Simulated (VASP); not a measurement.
# SnBr3: convergence with the smearing and plane-wave cutoff, part 4 of 5

Aim: find what the smearing and plane-wave cutoff change for SnBr3, and what they cost. The series runs use r2SCAN, on a cell relaxed with PBE. The cell is invented: it takes the structure of a Materials Project entry for BaBr3 (space group 194 there), with some of its atoms replaced by other elements, volume scaled by an estimate. It may not be a known or stable phase.

VASP 6.6.1, plane waves and PAW; the level of theory is named at each step.

Still holding for the runs below: The k-mesh is coarse for a metal.

So far. Step 12 (Smearing: ISMEAR = 2, SIGMA = 0.2): Against the run before the energy at zero width moves by +0.10 meV an atom and the pressure by -0.01 GPa, after 16 cycles in 2.6 min. The entropy term T·S comes to 0.86 meV an atom in size.

## 13. Smearing: ISMEAR = 2, SIGMA = 0.5

Level of this step: r2SCAN; plane waves and PAW (Sn_d, Br); invented cell (VASP).

Contents of INCAR:

```
SYSTEM = SnBr3
PREC = Accurate
ENCUT = 400
EDIFF = 1E-06
NELM = 100
ISMEAR = 2
SIGMA = 0.5
LREAL = .FALSE.
ALGO = Normal
METAGGA = R2SCAN
LASPH = .TRUE.
NBANDS = 43
LORBIT = 11
LWAVE = .FALSE.
LCHARG = .FALSE.
KPAR = 4
ISIF = 2
```

Contents of POSCAR:

```
SnBr3
1.0
    6.5935221951     -0.0000000151      0.0000000000
   -3.2967606235      5.7101574583      0.0000000000
    0.0000000000      0.0000000000      5.9317189009
Sn Br
2 6
Direct
    0.6666666700      0.3333333300      0.2500000000
    0.3333333300      0.6666666700      0.7500000000
    0.3413663704      0.1706831802      0.7500000000
    0.8293168198      0.1706831802      0.7500000000
    0.8293168198      0.6586336296      0.7500000000
    0.6586336296      0.8293168198      0.2500000000
    0.1706831802      0.8293168198      0.2500000000
    0.1706831802      0.3413663704      0.2500000000
```

Contents of KPOINTS:

```
Automatic mesh
0
Gamma
4 4 4
0 0 0
```

Potentials, in the order of the species: Sn_d and Br (PBE family, release 64).

Launch:

```console
> mpirun -np 4 vasp_std
```

The program printed:

```text
[... set-up lines as in an earlier step ...]
 entering main loop
       N       E                     dE             d eps       ncg     rms          rms(c)
DAV:   1     0.555521134779E+03    0.55552E+03   -0.27764E+04  1048   0.153E+03
DAV:   2    -0.316454902598E+02   -0.58717E+03   -0.56967E+03  1112   0.395E+02
DAV:   3    -0.138702198456E+03   -0.10706E+03   -0.10268E+03  1294   0.165E+02
DAV:   4    -0.145330240463E+03   -0.66280E+01   -0.64732E+01  1114   0.440E+01
[...]
DAV:  14    -0.130581339262E+03    0.14481E-05   -0.19025E-06   850   0.789E-03    0.300E-03
DAV:  15    -0.130581337742E+03    0.15196E-05   -0.39128E-07   573   0.430E-03    0.122E-03
DAV:  16    -0.130581337779E+03   -0.37010E-07   -0.59568E-08   570   0.217E-03
   1 F= -.13058134E+03 E0= -.13057906E+03  d E =-.909437E-02
```

The job ended after 2.5 min (4 MPI ranks of AMD EPYC 7R43, shared host; peak memory 1.2 GiB; 9.7 min of CPU time).

OUTCAR, selected parts (step 13):

```text
  Total       -0.7097499     -0.7097498     -0.5579460     -0.0000001      0.0000000     -0.0000000
  in kB       -5.0917818     -5.0917814     -4.0027331     -0.0000004      0.0000000     -0.0000000
  external PRESSURE =      -4.7287654 kB  Pullay stress =       0.0000000 kB

 POSITION                                       TOTAL-FORCE (eV/Angst)
 -----------------------------------------------------------------------------------
      3.29676      1.90339      1.48293        -0.000000      0.000000      0.000000
      0.00000      3.80677      4.44879         0.000000      0.000000      0.000000
      1.68811      0.97463      4.44879         0.011360      0.006559     -0.000000
      4.90542      0.97463      4.44879        -0.011360      0.006559      0.000000
      3.29676      3.76090      4.44879        -0.000000     -0.013117      0.000000
      1.60866      4.73553      1.48293        -0.011360     -0.006559      0.000000
     -1.60866      4.73553      1.48293         0.011360     -0.006559      0.000000
      0.00000      1.94926      1.48293         0.000000      0.013117      0.000000
 -----------------------------------------------------------------------------------
    total drift:                               -0.000031      0.000018     -0.000000

  FREE ENERGIE OF THE ION-ELECTRON SYSTEM (eV)
  ---------------------------------------------------
  free  energy   TOTEN  =      -130.5813377795 eV

  energy  without entropy=     -130.5722434116  energy(sigma->0) =     -130.57906419

[... 2 parts as in an earlier step ...]

[... 1 further part left out ...]
[key lines of the parts left out:]
E-fermi :   2.5896
```

Against the run before the energy at zero width moves by -0.22 meV an atom and the pressure by +0.04 GPa, after 16 cycles in 2.5 min. The entropy term T·S comes to 1.14 meV an atom in size.

## 14. Smearing: ISMEAR = -5

Edit INCAR of step 13 so:

```diff
@@ -5,4 +5,4 @@
 NELM = 100
-ISMEAR = 2
-SIGMA = 0.5
+ISMEAR = -5
+SIGMA = 0.05
 LREAL = .FALSE.
```

POSCAR is that of step 13.

KPOINTS is that of step 13.

Launch:

```console
> mpirun -np 4 vasp_std
```

The program printed:

```text
[... set-up lines as in an earlier step ...]
 entering main loop
       N       E                     dE             d eps       ncg     rms          rms(c)
DAV:   1     0.555608217438E+03    0.55561E+03   -0.27764E+04  1048   0.153E+03
DAV:   2    -0.316634814849E+02   -0.58727E+03   -0.56982E+03  1112   0.396E+02
DAV:   3    -0.138694475834E+03   -0.10703E+03   -0.10384E+03  1294   0.165E+02
DAV:   4    -0.145323599751E+03   -0.66291E+01   -0.64694E+01  1114   0.440E+01
[...]
DAV:  13    -0.130567040986E+03    0.72932E-05   -0.97874E-06  1100   0.184E-02    0.626E-03
DAV:  14    -0.130567038783E+03    0.22026E-05   -0.19201E-06   847   0.799E-03    0.297E-03
DAV:  15    -0.130567038429E+03    0.35452E-06   -0.40212E-07   570   0.434E-03
   1 F= -.13056704E+03 E0= -.13056704E+03  d E =0.000000E+00
 -----------------------------------------------------------------------------
|                                                                             |
|           W    W    AA    RRRRR   N    N  II  N    N   GGGG   !!!           |
|           W    W   A  A   R    R  NN   N  II  NN   N  G    G  !!!           |
|           W    W  A    A  R    R  N N  N  II  N N  N  G       !!!           |
|           W WW W  AAAAAA  RRRRR   N  N N  II  N  N N  G  GGG   !            |
|           WW  WW  A    A  R   R   N   NN  II  N   NN  G    G                |
|           W    W  A    A  R    R  N    N  II  N    N   GGGG   !!!           |
|                                                                             |
|     Tetrahedron method does not include variations of the Fermi             |
|     occupations, so forces and stress will be inaccurate. We suggest        |
|     using a different smearing scheme ISMEAR = 1 or 2 for metals in         |
|     relaxations.                                                            |
|                                                                             |
 -----------------------------------------------------------------------------
```

Run time: 2.4 min. Hardware: 4 MPI ranks; peak memory 1.3 GiB.

Parts of OUTCAR (step 14):

```text
  Total       -0.5333329     -0.5333329     -1.0067682     -0.0000000      0.0000000      0.0000000
  in kB       -3.8261576     -3.8261572     -7.2226064     -0.0000003      0.0000000      0.0000000
  external PRESSURE =      -4.9583071 kB  Pullay stress =       0.0000000 kB

 POSITION                                       TOTAL-FORCE (eV/Angst)
 -----------------------------------------------------------------------------------
      3.29676      1.90339      1.48293        -0.000000     -0.000000     -0.000000
      0.00000      3.80677      4.44879        -0.000000      0.000000     -0.000000
      1.68811      0.97463      4.44879        -0.005614     -0.003241      0.000000
      4.90542      0.97463      4.44879         0.005614     -0.003241     -0.000000
      3.29676      3.76090      4.44879         0.000000      0.006483     -0.000000
      1.60866      4.73553      1.48293         0.005614      0.003241     -0.000000
     -1.60866      4.73553      1.48293        -0.005614      0.003241     -0.000000
      0.00000      1.94926      1.48293        -0.000000     -0.006483     -0.000000
 -----------------------------------------------------------------------------------
    total drift:                               -0.000031      0.000018     -0.000000

  FREE ENERGIE OF THE ION-ELECTRON SYSTEM (eV)
  ---------------------------------------------------
  free  energy   TOTEN  =      -130.5670384286 eV

  energy  without entropy=     -130.5670384286  energy(sigma->0) =     -130.56703843

[... 2 parts as in an earlier step ...]

[... 1 further part left out ...]
[key lines of the parts left out:]
E-fermi :   2.5817
```

With tetrahedra the forces and stress of a metal are not exact derivatives of the energy.

Against the first of the series the energy at zero width moves by +1.15 meV an atom and the pressure by +0.01 GPa, after 15 cycles in 2.4 min.

## 15. The smearing series as a table

This step: convergence of r2SCAN results with the smearing; plane waves and PAW; invented cell (VASP 6.6.1).

This step runs nothing: it gathers the runs above.

One cell and one 4×4×4 mesh. Free energy against width, by row:

```tsv
Gaussian width σ (eV)	free energy less that at the narrowest width (meV/atom)
0.01	0
0.05	-0.65
0.1	-2.07
0.2	-8.09
0.5	-47.11
```

Differences are taken from the run with ISMEAR = 0, SIGMA = 0.01. Results of the series, by row:

```tsv
setting	status	energy less the reference (meV/atom)	pressure (GPa)	largest force difference (meV/Å)	SCF cycles	wall time (s)
ISMEAR = 0, SIGMA = 0.01	converged	0	-0.5059	0	16	130
ISMEAR = 0, SIGMA = 0.05	converged	-0.2063	-0.5008	0.41	16	132
ISMEAR = 0, SIGMA = 0.1	converged	-0.2066	-0.4842	2.179	16	135
ISMEAR = 0, SIGMA = 0.2	converged	0.02767	-0.4098	11.43	16	138
ISMEAR = 0, SIGMA = 0.5	converged	-4.787	-0.1091	21.51	16	134.1
ISMEAR = 2, SIGMA = 0.01	converged	-0.006264	-0.5083	0.338	16	142
ISMEAR = 2, SIGMA = 0.05	converged	-0.05528	-0.503	0.533	16	134
ISMEAR = 2, SIGMA = 0.1	converged	-0.2355	-0.5063	1.565	16	137
ISMEAR = 2, SIGMA = 0.2	converged	-0.1345	-0.5131	0.472	16	153.1
ISMEAR = 2, SIGMA = 0.5	converged	-0.3581	-0.4729	22.3	16	147
ISMEAR = -5	converged	1.145	-0.4958	2.701	15	141
```

## 16. Plane-wave cutoff: ENCUT = 140

This step: r2SCAN; plane waves and PAW (Sn_d, Br); invented cell (VASP 6.6.1).

The basis grows with ENCUT, and energy and stress both move with it.

Edit INCAR of step 14 so:

```diff
@@ -2,6 +2,6 @@
 PREC = Accurate
-ENCUT = 400
+ENCUT = 140
 EDIFF = 1E-06
 NELM = 100
-ISMEAR = -5
+ISMEAR = -1
 SIGMA = 0.05
```

POSCAR is that of step 14.

KPOINTS is that of step 14.

Launch:

```console
> mpirun -np 4 vasp_std
```

The program printed:

```text
[... set-up lines as in an earlier step ...]
 entering main loop
       N       E                     dE             d eps       ncg     rms          rms(c)
DAV:   1     0.172276836161E+03    0.17228E+03   -0.17697E+04  1232   0.572E+02
DAV:   2    -0.115658726697E+03   -0.28794E+03   -0.28121E+03  1282   0.197E+02
DAV:   3    -0.132748757799E+03   -0.17090E+02   -0.16878E+02  1094   0.499E+01
DAV:   4    -0.132913681719E+03   -0.16492E+00   -0.16442E+00  1118   0.513E+00
DAV:   5    -0.132915957217E+03   -0.22755E-02   -0.22740E-02  1137   0.497E-01    0.208E+01
DAV:   6    -0.115746916669E+03    0.17169E+02   -0.86107E+00  1047   0.151E+01    0.126E+01
DAV:   7    -0.115562008115E+03    0.18491E+00   -0.30782E+00  1081   0.766E+00    0.196E+00
DAV:   8    -0.115562801246E+03   -0.79313E-03   -0.45879E-01  1065   0.249E+00    0.107E+00
DAV:   9    -0.115566414955E+03   -0.36137E-02   -0.38038E-02  1095   0.946E-01    0.263E-01
DAV:  10    -0.115567388809E+03   -0.97385E-03   -0.24645E-03  1079   0.210E-01    0.144E-01
DAV:  11    -0.115568240242E+03   -0.85143E-03   -0.13563E-03  1065   0.188E-01    0.428E-02
DAV:  12    -0.115568235152E+03    0.50891E-05   -0.30087E-05  1100   0.239E-02    0.177E-02
DAV:  13    -0.115568231879E+03    0.32740E-05   -0.78128E-06  1099   0.132E-02    0.463E-03
DAV:  14    -0.115568231645E+03    0.23376E-06   -0.10338E-06   585   0.420E-03
   1 F= -.11556823E+03 E0= -.11554203E+03  d E =-.523988E-01
```

Elapsed: 38 s, on 4 MPI ranks; peak memory 0.46 GiB.

Parts of OUTCAR (step 16):

```text
   ENCUT  =  140.0 eV  10.29 Ry    3.21 a.u.   6.36  6.36  5.72*2*pi/ulx,y,z

   NELECT =      70.0000    total number of electrons

 E-fermi :   2.7379

 k-point     1 :       0.0000    0.0000    0.0000
  band No.  band energies     occupation
    ...
     30       1.6908      2.00000
     31       1.7115      2.00000
     32       2.5410      1.96177
     33       2.7109      1.26396
     34       2.7109      1.26374
     35       3.0886      0.00180
     36       3.0886      0.00180
     37       5.3574      0.00000
     38       5.7331      0.00000
     39       6.9893      0.00000
    ...

  Total     -152.7636202   -152.7636057   -152.9239946     -0.0000123      0.0000000      0.0000000
  in kB    -1095.9340141  -1095.9339103  -1097.0845485     -0.0000885      0.0000000      0.0000000
  external PRESSURE =   -1096.3174910 kB  Pullay stress =       0.0000000 kB

 POSITION                                       TOTAL-FORCE (eV/Angst)
 -----------------------------------------------------------------------------------
      3.29676      1.90339      1.48293        -0.000000     -0.000000      0.000000
      0.00000      3.80677      4.44879        -0.000000     -0.000000      0.000000
      1.68811      0.97463      4.44879        -0.042644     -0.024620     -0.000000
      4.90542      0.97463      4.44879         0.042644     -0.024620     -0.000000
      3.29676      3.76090      4.44879         0.000000      0.049241      0.000000
      1.60866      4.73553      1.48293         0.042644      0.024620      0.000000
     -1.60866      4.73553      1.48293        -0.042644      0.024620     -0.000000
      0.00000      1.94926      1.48293        -0.000000     -0.049241     -0.000000
 -----------------------------------------------------------------------------------
    total drift:                               -0.000031      0.000018     -0.000000

  FREE ENERGIE OF THE ION-ELECTRON SYSTEM (eV)
  ---------------------------------------------------
  free  energy   TOTEN  =      -115.5682316447 eV

  energy  without entropy=     -115.5158328862  energy(sigma->0) =     -115.54203227

[... 6 parts as in an earlier step ...]

[... 10 further parts left out ...]
```

This step gave:

```
SCF cycles              : 14
free energy (TOTEN)     : -115.5682 eV
energy at zero smearing : -115.5420 eV
Fermi energy            : 2.738 eV
pressure                : -109.6 GPa
```

The series starts at -14.4428 eV an atom and -109.63 GPa, after 14 cycles in 38 s.

## 17. Plane-wave cutoff: ENCUT = 180

Edit INCAR of step 16 so:

```diff
@@ -2,3 +2,3 @@
 PREC = Accurate
-ENCUT = 140
+ENCUT = 180
 EDIFF = 1E-06
```

POSCAR is that of step 16.

KPOINTS is that of step 16.

Launch:

```console
> mpirun -np 4 vasp_std
```

The program printed:

```text
[... set-up lines as in an earlier step ...]
 entering main loop
       N       E                     dE             d eps       ncg     rms          rms(c)
DAV:   1     0.269438271026E+03    0.26944E+03   -0.19506E+04  1160   0.777E+02
DAV:   2    -0.110330553873E+03   -0.37977E+03   -0.36916E+03  1273   0.243E+02
DAV:   3    -0.143862037592E+03   -0.33531E+02   -0.32882E+02  1156   0.811E+01
DAV:   4    -0.144549491359E+03   -0.68745E+00   -0.67491E+00  1118   0.126E+01
[...]
DAV:  12    -0.129557313863E+03   -0.14151E-05   -0.32469E-05  1121   0.276E-02    0.826E-03
DAV:  13    -0.129557312852E+03    0.10103E-05   -0.71142E-06   966   0.108E-02    0.332E-03
DAV:  14    -0.129557312592E+03    0.25999E-06   -0.58293E-07   573   0.333E-03
   1 F= -.12955731E+03 E0= -.12953125E+03  d E =-.521313E-01
```

Elapsed: 48 s, on 4 MPI ranks; peak memory 0.55 GiB; 3.1 min of CPU time.

From OUTCAR (step 17):

```text
  Total      -25.2457057    -25.2457033    -26.1153531     -0.0000020      0.0000000      0.0000000
  in kB     -181.1139822   -181.1139651   -187.3528768     -0.0000146      0.0000000      0.0000000
  external PRESSURE =    -183.1936080 kB  Pullay stress =       0.0000000 kB

 POSITION                                       TOTAL-FORCE (eV/Angst)
 -----------------------------------------------------------------------------------
      3.29676      1.90339      1.48293        -0.000000     -0.000000      0.000000
      0.00000      3.80677      4.44879         0.000000     -0.000000      0.000000
      1.68811      0.97463      4.44879        -0.006710     -0.003874     -0.000000
      4.90542      0.97463      4.44879         0.006710     -0.003874      0.000000
      3.29676      3.76090      4.44879         0.000000      0.007748     -0.000000
      1.60866      4.73553      1.48293         0.006710      0.003874      0.000000
     -1.60866      4.73553      1.48293        -0.006710      0.003874     -0.000000
      0.00000      1.94926      1.48293        -0.000000     -0.007748     -0.000000
 -----------------------------------------------------------------------------------
    total drift:                               -0.000031      0.000018     -0.000000

  FREE ENERGIE OF THE ION-ELECTRON SYSTEM (eV)
  ---------------------------------------------------
  free  energy   TOTEN  =      -129.5573125923 eV

  energy  without entropy=     -129.5051812738  energy(sigma->0) =     -129.53124693

[... 1 part as in an earlier step ...]

[... 2 further parts left out ...]
[key lines of the parts left out:]
E-fermi :   2.6392
```

Against the run before the energy moves by -1748.65 meV an atom and the pressure by +91.31 GPa, after 14 cycles in 48 s.

## 18. Plane-wave cutoff: ENCUT = 220

Edit INCAR of step 17 so:

```diff
@@ -2,3 +2,3 @@
 PREC = Accurate
-ENCUT = 180
+ENCUT = 220
 EDIFF = 1E-06
```

POSCAR is that of step 17.

KPOINTS is that of step 17.

Launch:

```console
> mpirun -np 4 vasp_std
```

The program printed:

```text
[... set-up lines as in an earlier step ...]
 entering main loop
       N       E                     dE             d eps       ncg     rms          rms(c)
DAV:   1     0.348731371192E+03    0.34873E+03   -0.20777E+04  1096   0.972E+02
DAV:   2    -0.891025495379E+02   -0.43783E+03   -0.42565E+03  1201   0.278E+02
DAV:   3    -0.143520590212E+03   -0.54418E+02   -0.53286E+02  1234   0.112E+02
DAV:   4    -0.145405267452E+03   -0.18847E+01   -0.18587E+01  1105   0.226E+01
[...]
DAV:  12    -0.130540723383E+03   -0.46235E-05   -0.68798E-05  1154   0.375E-02    0.133E-02
DAV:  13    -0.130540717935E+03    0.54490E-05   -0.15951E-05  1101   0.207E-02    0.356E-03
DAV:  14    -0.130540717031E+03    0.90378E-06   -0.14010E-06   782   0.523E-03
   1 F= -.13054072E+03 E0= -.13051459E+03  d E =-.522506E-01
```

The job ended after 62 s (4 MPI ranks; peak memory 0.62 GiB).

From OUTCAR (step 18):

```text
  Total       -3.4257556     -3.4257553     -3.8241950     -0.0000003      0.0000000     -0.0000000
  in kB      -24.5765459    -24.5765436    -27.4349703     -0.0000020      0.0000000     -0.0000000
  external PRESSURE =     -25.5293533 kB  Pullay stress =       0.0000000 kB

 POSITION                                       TOTAL-FORCE (eV/Angst)
 -----------------------------------------------------------------------------------
      3.29676      1.90339      1.48293         0.000000     -0.000000      0.000000
      0.00000      3.80677      4.44879         0.000000     -0.000000      0.000000
      1.68811      0.97463      4.44879        -0.007612     -0.004395      0.000000
      4.90542      0.97463      4.44879         0.007612     -0.004395      0.000000
      3.29676      3.76090      4.44879         0.000000      0.008789     -0.000000
      1.60866      4.73553      1.48293         0.007612      0.004395     -0.000000
     -1.60866      4.73553      1.48293        -0.007612      0.004395     -0.000000
      0.00000      1.94926      1.48293        -0.000000     -0.008789      0.000000
 -----------------------------------------------------------------------------------
    total drift:                               -0.000031      0.000018     -0.000000

  FREE ENERGIE OF THE ION-ELECTRON SYSTEM (eV)
  ---------------------------------------------------
  free  energy   TOTEN  =      -130.5407170307 eV

  energy  without entropy=     -130.4884663949  energy(sigma->0) =     -130.51459171

[... 1 part as in an earlier step ...]

[... 2 further parts left out ...]
[key lines of the parts left out:]
E-fermi :   2.6239
```

Against the run before the energy moves by -122.92 meV an atom and the pressure by +15.77 GPa, after 14 cycles in 62 s.

(Continued in part 5 of 5.)

[Lines on the potential files, build, host, timing and source positions are cut from VASP's logs without a mark.]

[Logs are printed without paths, hosts, clocks, repeated set-up lines and the standing remarks that a program may print on its own settings, such as how far it seeks lower states.]

[Hosts, paths, dates, database ids (printed as entryN), source tags and the programs' standing remarks are cut or masked in the printed files.]

[A measured line is paired with the nearest computed mode of its activity, which favours agreement.]

[In band tables of VASP the shares of atoms and orbitals are scaled to a sum of 1 inside the atoms' spheres.]
